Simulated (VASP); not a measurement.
A run of VASP 6.6.1 is set up as follows.

File INCAR:

```
  ALGO = Normal
  EDIFF = 1E-7
  ENCUT = 520
  GGA = PE
  ISIF = 2
  ISMEAR = -1
  ISPIN = 2
  LASPH = True
  LCHARG = False
  LMAXMIX = 4
  LORBIT = 11
  LREAL = False
  LWAVE = False
  MAGMOM = 0 1 1 1 1 1
  NBANDS = 50
  NELM = 150
  PREC = Accurate
  SIGMA = 0.05
```

KPOINTS

```
k-points
0
Gamma
  7 7 7
```

File POSCAR:

```
LuNi5
1.0
    4.8340000000      0.0000000000      0.0000000000
   -2.4170000000      4.1863668019      0.0000000000
    0.0000000000      0.0000000000      3.9690000000
Lu Ni
1 5
Direct
    0.0000000000      0.0000000000      0.0000000000
    0.6666666667      0.3333333333      0.0000000000
    0.3333333333      0.6666666667      0.0000000000
    0.0000000000      0.5000000000      0.5000000000
    0.5000000000      0.5000000000      0.5000000000
    0.5000000000      0.0000000000      0.5000000000
```

Potentials or basis: VASP PAW PBE potentials, release 64 (Lu, Ni).

The run is started by

```sh
$ cat potpaw_PBE.64/Lu/POTCAR potpaw_PBE.64/Ni/POTCAR > POTCAR
$ mpirun -np 1 vasp_std > vasp.out
```

**Question.** What does it give for the pressure?

**Answer.** -0.2 GPa.

**Question.** Estimate the site moments.

**Answer.** Lu -0.05; Ni +0.26, +0.35 μB.

Stress tensor (GPa, compression positive):
```
-0.04  0.00  0.00
 0.00 -0.04  0.00
 0.00  0.00 -0.56
```

The PBE single point behind this (6 atoms in its input) took 3.2 min of wall time on one MPI rank of Intel Xeon 6975P-C (Granite Rapids). The host was shared, so the time is rough.
